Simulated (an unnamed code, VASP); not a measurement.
**Al8Ga4P11O48 (V_P1) in two plane-wave programs**

Wanted: the spread between two codes on one cell, functional and k mesh. Of the first pair: The structure shown is the start of the unnamed-code relaxation below; VASP solves that cell, so the two are compared at the walk's first step.

Calculated with the unnamed code; plane waves, with VASP 6.6.1 beside it; PBEsol.

**1. Set-up**

The cell holds 71 atoms: 8 Al, 4 Ga, 11 P and 48 O. Its edges and angles: a = 9.916 Å, b = 9.916 Å, c = 11.035 Å, α = 90.6°, β = 90.6°, γ = 60.3°. It derives from Al2GaP3O12 (Al2GaP3O12 (C2)). Nearest the centre at fractional (0.498, 0.732, 0.333): O63 at 1.50 Å, O37 at 1.56 Å, O70 at 1.56 Å, O44 at 1.57 Å, Ga12 at 3.07 Å, Al5 at 3.11 Å, Al3 at 3.14 Å, Ga10 at 3.15 Å. The cell carries charge −3.

Structure file:

```xyz
71
Lattice="8.5754 -4.9779 -0.0427 8.5754 4.9779 -0.0427 -0.0839 0.0000 11.0343" Properties=species:S:1:pos:R:3 pbc="T T T"
Al    6.5804    1.1234    1.7752
Al   10.4361   -3.8097    9.1313
Al    2.3105   -1.2896    1.8208
Al    6.2423    3.6249    9.1624
Al   10.8967   -1.3546    1.8310
Al    6.1545   -1.3454    9.1811
Al   15.1798    1.1251    1.8064
Al   10.5230    1.1232    9.1382
Ga    4.2590    0.1184    5.4831
Ga    8.5039    2.6900    5.4925
Ga    8.5786   -2.3097    5.4904
Ga   12.8094    0.1880    5.4103
P     4.2765    0.1374    0.0237
P     2.2613   -1.2803    7.3774
P     6.1871   -1.3458    3.6245
P     8.6038    2.6364   -0.0024
P     6.5705    1.1807    7.3740
P     8.4907   -2.2981   10.9558
P    15.1306    1.1295    7.2540
P    10.5188   -3.7659    3.6350
P    12.8242    0.1768   -0.0405
P    10.8479   -1.3706    7.2960
P     6.2289    3.6286    3.6818
O     5.6099    1.2616    6.1005
O     6.7907   -0.3806    2.5377
O     4.7764   -0.7493    9.8693
O     2.8642    1.2483    4.8502
O     1.6722   -0.4646    8.4495
O     3.8066   -0.7426    1.0878
O     5.3599    1.0294    0.5282
O     6.7471   -0.2929    7.8658
O     4.8248   -0.7876    4.0750
O     3.1411    1.0642   10.4748
O     1.7434   -0.2778    3.0973
O     3.6728   -0.8039    6.9444
O     9.8584    3.6657    6.1018
O    11.1286    2.0565    2.4963
O     8.9867    1.7188    9.8836
O     7.2226    3.7191    4.8661
O     5.9467    2.0854    8.4340
O     8.0434    1.7888    1.0596
O     9.6625    3.5230    0.4729
O    11.0159    2.1829    7.8348
O     9.0885    1.6250    4.0875
O     7.3548    3.5202   10.4723
O     6.0895    2.2443    3.1440
O     7.9128    1.6864    6.9033
O     9.9367   -1.2904    6.1045
O    11.1281   -2.9183    2.4911
O     9.0182   -3.2368    9.8092
O     7.1695   -1.2551    4.8104
O     6.0118   -2.9585    8.4332
O     8.0961   -3.2143    1.1064
O     9.6801   -1.4348    0.4585
O    10.9576   -2.7784    7.8668
O     9.1198   -3.2822    4.0358
O     7.4153   -1.4112   10.4097
O     6.0682   -2.7336    3.1474
O     7.9962   -3.3279    6.8879
O    14.2012    1.2585    6.0727
O    15.4050   -0.4533    2.4593
O    13.3454   -0.7644    9.8487
O    11.4545    1.2196    4.7857
O    10.3136   -0.4009    8.4442
O    12.3768   -0.7654    1.0514
O    13.9951    1.0372    0.4475
O    15.2356   -0.2716    7.8396
O    13.4164   -0.8518    4.0866
O    11.6532    1.0199   10.4443
O    10.3983   -0.2863    3.0592
O    12.2662   -0.8650    6.8917
```

**2. The unnamed code: relaxation, PBEsol**

The unnamed code runs on its default PAW (the set named soft_2) files.

The two programs are compared at the cell with which this relaxation starts, whose forces are those of its first step.

input.yaml

```yaml
crystal:
  lattice:
    - [4.28770641, -2.488974, -0.021359]
    - [4.28770641, 2.488974, -0.021359]
    - [-0.08386766, 0.0, 11.03430385]
  atoms:
    - { symbol: Al, position: [0.53742837, 1.00115911, 0.16742231] }
    - { symbol: Al, position: [-0.00115911, 0.46257163, 0.83257769] }
    - { symbol: Ga, position: [0.46687149, 0.53312851, 0.5] }
    - { symbol: P, position: [0.46866256, 0.53133744, 0.0] }
    - { symbol: P, position: [0.53622095, 0.00436425, 0.66739529] }
    - { symbol: P, position: [0.99563575, 0.46377905, 0.33260471] }
    - { symbol: O, position: [0.41491108, 0.90269527, 0.55667821] }
    - { symbol: O, position: [0.88023829, 0.7082051, 0.2316637] }
    - { symbol: O, position: [0.70861373, 0.41177823, 0.89753616] }
    - { symbol: O, position: [0.09730473, 0.58508892, 0.44332179] }
    - { symbol: O, position: [0.2917949, 0.11976171, 0.7683363] }
    - { symbol: O, position: [0.58822177, 0.29138627, 0.10246384] }
    - { symbol: O, position: [0.41696096, 0.8431612, 0.05038338] }
    - { symbol: O, position: [0.84192302, 0.73646143, 0.71622935] }
    - { symbol: O, position: [0.73524119, 0.39921406, 0.37217115] }
    - { symbol: O, position: [0.1568388, 0.58303904, 0.94961662] }
    - { symbol: O, position: [0.26353857, 0.15807698, 0.28377065] }
    - { symbol: O, position: [0.60078595, 0.26475881, 0.62782885] }
  supercell: [2, 2, 1]
  defects: [{ vacancy: 23 }]
total_charge: -3
basis:
  ecutwfc: 420
  xc_grid: 2
hamiltonian:
  xc: pbesol
kpoints:
  mp_grid: { grid: [1, 1, 1], shift: [0.25, 0.25, 0.25] }
magnetization:
  spin_polarized: true
  initial_magnetization: 2
  spin_locking: { lock_magnetization: hard }
scf:
  occupations: { method: fixed }
  max_iter: 80
output:
  forces: true
  charged_corrections: { epsilon: [2.54, 2.5, 2.55], static_epsilon: [5.26, 4.93, 5.05] }
relax:
  f_tol: 0.02
  max_steps: 80
  random_displacement: { amplitude: 0.05, seed: 5436 }
checkpoint:
  write: "../qm3_M2.relax.run"
  compress: false
  write_wavefunctions: true
  write_every: 100000
```

Run with:

```
$ dft run input.yaml --threads 8 --pin off --max-ram 14131MiB --backend cpu --events-out ev --progress --plain --runs-dir out
```

Numbers of over 12 decimals in the logs are rounded to 6 here.

The program printed:

```text
Engine: dft, aarch64-unknown-linux-gnu
Pseudopotentials: kind: paw
Pseudopotential: Al, paw, valence charge 3, recommended cutoff 420 eV (normal), Al.paw
Pseudopotential: Ga, paw, valence charge 13, recommended cutoff 420 eV (normal), Ga.paw
Pseudopotential: P, paw, valence charge 5, recommended cutoff 420 eV (normal), P.paw
Pseudopotential: O, paw, valence charge 6, recommended cutoff 420 eV (normal), O.paw
Functional definition: PBEsol
  exchange = pbesol_x
  correlation = pbesol_c
Crystal: 71 atoms, lattice volume = 942.028 Å³
Basis set: ecut = 420 eV, 18429 PW (Γ), exchange–correlation on 144×144×150 points (8 copies of the dense FFT grid, shifted against one another)
Bands: 283, of which v1, the nominal top of the filled ones, is band 211 counted from 1 (210 counted from 0)
Symmetry: 1 space group operations
k-points: 1
Non-local potential: Al, projectors of the file, l = 0: 2, l = 1: 2, l = 2: 1
Non-local potential: Ga, projectors of the file, l = 0: 2, l = 1: 2, l = 2: 3, l = 3: 1
Non-local potential: P, projectors of the file, l = 0: 2, l = 1: 2, l = 2: 2
Non-local potential: O, projectors of the file, l = 0: 2, l = 1: 2, l = 2: 1
PAW form: soft (Blöchl's): semilocal exchange-correlation on the pseudo side does not see the compensation charge
PAW frozen core: Al, regenerated for the run's functional, and the local potential with it (the file was generated under x = pbe(κ = 0.804, μ = 0.219515), c = pbe(β = 0.066725))
PAW frozen core: Ga, regenerated for the run's functional, and the local potential with it (the file was generated under x = pbe(κ = 0.804, μ = 0.219515), c = pbe(β = 0.066725))
PAW frozen core: P, regenerated for the run's functional, and the local potential with it (the file was generated under x = pbe(κ = 0.804, μ = 0.219515), c = pbe(β = 0.066725))
PAW frozen core: O, regenerated for the run's functional, and the local potential with it (the file was generated under x = pbe(κ = 0.804, μ = 0.219515), c = pbe(β = 0.066725))
PAW one-centre angular grid: Al, 110 points (default); XC on 64 Gauss nodes
PAW one-centre angular grid: Ga, 590 points (default); XC on 64 Gauss nodes
PAW one-centre angular grid: P, 110 points (default); XC on 64 Gauss nodes
PAW one-centre angular grid: O, 110 points (default); XC on 64 Gauss nodes
Initial density: superposition of atomic densities (chi_scale 0.1, normalization cell, long waves 2 % of neutral atoms scaled as one to the charged cell's electrons (reshape's long-wave potential 1.02 eV rms, cloud 1.88 Å wide))
Starting moments: Σ|m| = 2 μB on 71 of 71 sites
Initial wavefunctions: pseudopotential atomic-orbital guess
Functional: x = pbesol(κ = 0.804, μ = 0.123457), c = pbesol(β = 0.046)
SCF iter   1: F=—  HF=-54282.134034 eV  |F-HF|=—  |Δ(HF+E_count)|=         —  Δρ=5.74e-2 (↑5.13e-2 ↓5.74e-2)  dr2=1.04e2  dr2_m=2.24e0  M=2.000 μB ∫|m|=2.104 μB  β_m=0.30  ethr=3.10e-3  ⟨swp⟩=5.0  Hψ=2030  notcnv=0  defer=138
preconditioner: auto → Resta (q_TF=auto, 2.387 Å⁻¹)  ε∞=3.0  [insulator: Δε(μ)=0.542 eV  Ē_g=17.783 eV  n_scr=214 (ndim 8)  ℏωp=24.9 eV  f_vac=0.036  ε∞_Penn≈3.0]
spin=Collinear: Resta preconditioning applied to the charge; magnetization (m = ρ↑ − ρ↓) channel mixes plain (no charge-response kernel on spin).
SCF iter   2: F=—  HF=-54262.321215 eV  |F-HF|=—  |Δ(HF+E_count)|=    1.98e1  Δρ=3.92e-2 (↑2.85e-2 ↓3.92e-2)  dr2=3.90e1  dr2_m=1.43e0  M=2.000 μB ∫|m|=2.115 μB  β_m=0.38  ethr=3.10e-3  ⟨swp⟩=3.0  Hψ=1003  notcnv=0  defer=140
SCF iter   3: F=—  HF=-54257.199915 eV  |F-HF|=—  |Δ(HF+E_count)|=    5.12e0  Δρ=3.26e-2 (↑1.84e-2 ↓3.26e-2)  dr2=2.36e1  dr2_m=1.15e0  M=2.000 μB ∫|m|=2.105 μB  β_m=0.38  ethr=3.10e-3  ⟨swp⟩=3.5  Hψ=919  notcnv=0  defer=140
SCF iter   4: F=—  HF=-54253.950588 eV  |F-HF|=—  |Δ(HF+E_count)|=    3.25e0  Δρ=2.15e-2 (↑9.48e-3 ↓2.15e-2)  dr2=7.69e0  dr2_m=8.90e-1  M=2.000 μB ∫|m|=2.146 μB  β_m=0.66  ethr=3.10e-3  ⟨swp⟩=3.0  Hψ=923  notcnv=0  defer=139
SCF iter   5: F=—  HF=-54256.162025 eV  |F-HF|=—  |Δ(HF+E_count)|=    2.21e0  Δρ=3.35e-2 (↑1.23e-2 ↓3.35e-2)  dr2=2.44e1  dr2_m=1.26e0  M=2.000 μB ∫|m|=2.235 μB  β_m=0.49  ethr=1.82e-3  ⟨swp⟩=3.5  Hψ=953  notcnv=0  defer=139  recentre
SCF iter   6: F=—  HF=-54253.788507 eV  |F-HF|=—  |Δ(HF+E_count)|=    2.37e0  Δρ=2.06e-2 (↑2.91e-3 ↓2.06e-2)  dr2=7.15e0  dr2_m=7.57e-1  M=2.000 μB ∫|m|=2.210 μB  β_m=0.42  ethr=1.82e-3  ⟨swp⟩=2.5  Hψ=915  notcnv=0  defer=138
SCF iter   7: F=—  HF=-54253.511133 eV  |F-HF|=—  |Δ(HF+E_count)|=   2.77e-1  Δρ=1.82e-2 (↑2.97e-3 ↓1.82e-2)  dr2=5.45e0  dr2_m=6.19e-1  M=2.000 μB ∫|m|=2.234 μB  β_m=0.42  ethr=1.69e-3  ⟨swp⟩=2.5  Hψ=606  notcnv=0  defer=140
[...]
k-point 0 ↓: bands = [... 207 lower, 3.1929, 3.2182, 3.2531, 3.7203, 5.1145, 7.5340, 8.4535, 8.6634, ... 68 higher]
--- Relaxed structure (23 steps of the walk, 21 accepted, 0 SCFs on fresh bases) ---
  F+E_penalty+E_count = -54261.50288061 eV   max|allowed force component| = 1.009e-2 eV/Å
  atoms:
    - { symbol: Al, position: [0.300286, 0.562892, 0.247042] }
    - { symbol: Al, position: [-0.00711388, 0.230648, 0.817802] }
    - { symbol: Ga, position: [0.233510, 0.267834, 0.500566] }
    - { symbol: P, position: [0.227245, 0.273904, -0.0071712] }
    - { symbol: P, position: [0.263667, -0.00639952, 0.659353] }
    - { symbol: P, position: [0.498320, 0.236820, 0.331194] }
    - { symbol: O, position: [0.206768, 0.449420, 0.564494] }
    - { symbol: O, position: [0.428870, 0.361948, 0.233090] }
    - { symbol: O, position: [0.357132, 0.193063, 0.894275] }
    - { symbol: O, position: [0.052045, 0.307083, 0.430031] }
    - { symbol: O, position: [0.134345, 0.054473, 0.754228] }
    - { symbol: O, position: [0.285071, 0.156435, 0.100218] }
    - { symbol: O, position: [0.195653, 0.431116, 0.029750] }
    - { symbol: O, position: [0.423376, 0.363040, 0.719593] }
    - { symbol: O, position: [0.376534, 0.199409, 0.380795] }
    - { symbol: O, position: [0.081465, 0.275814, 0.935205] }
    - { symbol: O, position: [0.153800, 0.069699, 0.291756] }
    - { symbol: O, position: [0.293135, 0.126414, 0.621778] }
    - { symbol: Al, position: [0.297092, 0.999341, 0.177439] }
    - { symbol: Al, position: [0.0081424, 0.723822, 0.846648] }
    - { symbol: Ga, position: [0.234489, 0.747796, 0.491975] }
    - { symbol: P, position: [0.246051, 0.762540, 0.010195] }
    - { symbol: P, position: [0.270383, 0.499251, 0.674706] }
    - { symbol: O, position: [0.217500, 0.931106, 0.548787] }
    - { symbol: O, position: [0.485756, 0.878935, 0.239579] }
    - { symbol: O, position: [0.362330, 0.704890, 0.904512] }
    - { symbol: O, position: [0.032307, 0.791580, 0.458132] }
    - { symbol: O, position: [0.151411, 0.554149, 0.777399] }
    - { symbol: O, position: [0.305341, 0.636783, 0.105889] }
    - { symbol: O, position: [0.231870, 0.911289, 0.066280] }
    - { symbol: O, position: [0.415818, 0.868366, 0.717426] }
    - { symbol: O, position: [0.346065, 0.649858, 0.363942] }
    - { symbol: O, position: [0.087621, 0.796263, 0.957438] }
    - { symbol: O, position: [0.115101, 0.589545, 0.286913] }
    - { symbol: O, position: [0.297465, 0.631961, 0.634648] }
    - { symbol: Al, position: [0.773973, 0.482892, 0.173540] }
    - { symbol: Al, position: [0.501501, 0.220608, 0.833435] }
    - { symbol: Ga, position: [0.691100, 0.375220, 0.412637] }
    - { symbol: P, position: [0.736335, 0.262754, -0.00498958] }
    - { symbol: P, position: [0.774412, -0.00127122, 0.674900] }
    - { symbol: P, position: [1.012974, 0.226728, 0.324461] }
[...]
- { symbol: Al, position: [0.771635, 1.001238, 0.168318] }
    - { symbol: Al, position: [0.501456, 0.734480, 0.834397] }
    - { symbol: Ga, position: [0.695697, 0.793867, 0.486579] }
    - { symbol: P, position: [0.740923, 0.755464, 0.0082597] }
    - { symbol: P, position: [0.756380, 0.506953, 0.658962] }
    - { symbol: P, position: [0.983316, 0.740529, 0.341230] }
[...]
- { symbol: O, position: [0.647457, 0.565372, 0.769707] }
    - { symbol: O, position: [0.781995, 0.641260, 0.112263] }
    - { symbol: O, position: [0.721819, 0.910093, 0.055291] }
    - { symbol: O, position: [0.917544, 0.850623, 0.728106] }
    - { symbol: O, position: [0.846621, 0.714058, 0.367270] }
    - { symbol: O, position: [0.585707, 0.792061, 0.948486] }
    - { symbol: O, position: [0.661225, 0.510339, 0.296957] }
    - { symbol: O, position: [0.777974, 0.637626, 0.605625] }
```

It took 5.5 min on 8 threads of Arm Neoverse V2, shared host; peak memory 3 GiB.

The column dr2 measures how far the density is from self-consistency, as an energy; F and HF (Harris–Foulkes) agree once it is small.

[end of part 1 of 3]

[Lines on the potential files, build, host, timing and source positions are cut from VASP's logs without a mark.]

[Logs are printed without paths, hosts, clocks, repeated set-up lines and the standing remarks that a program may print on its own settings, such as how far it seeks lower states.]

[Hosts, paths, dates, database ids (printed as entryN), source tags and the programs' standing remarks are cut or masked in the printed files.]

[VASP runs that did not converge can be left out without a line of their own.]
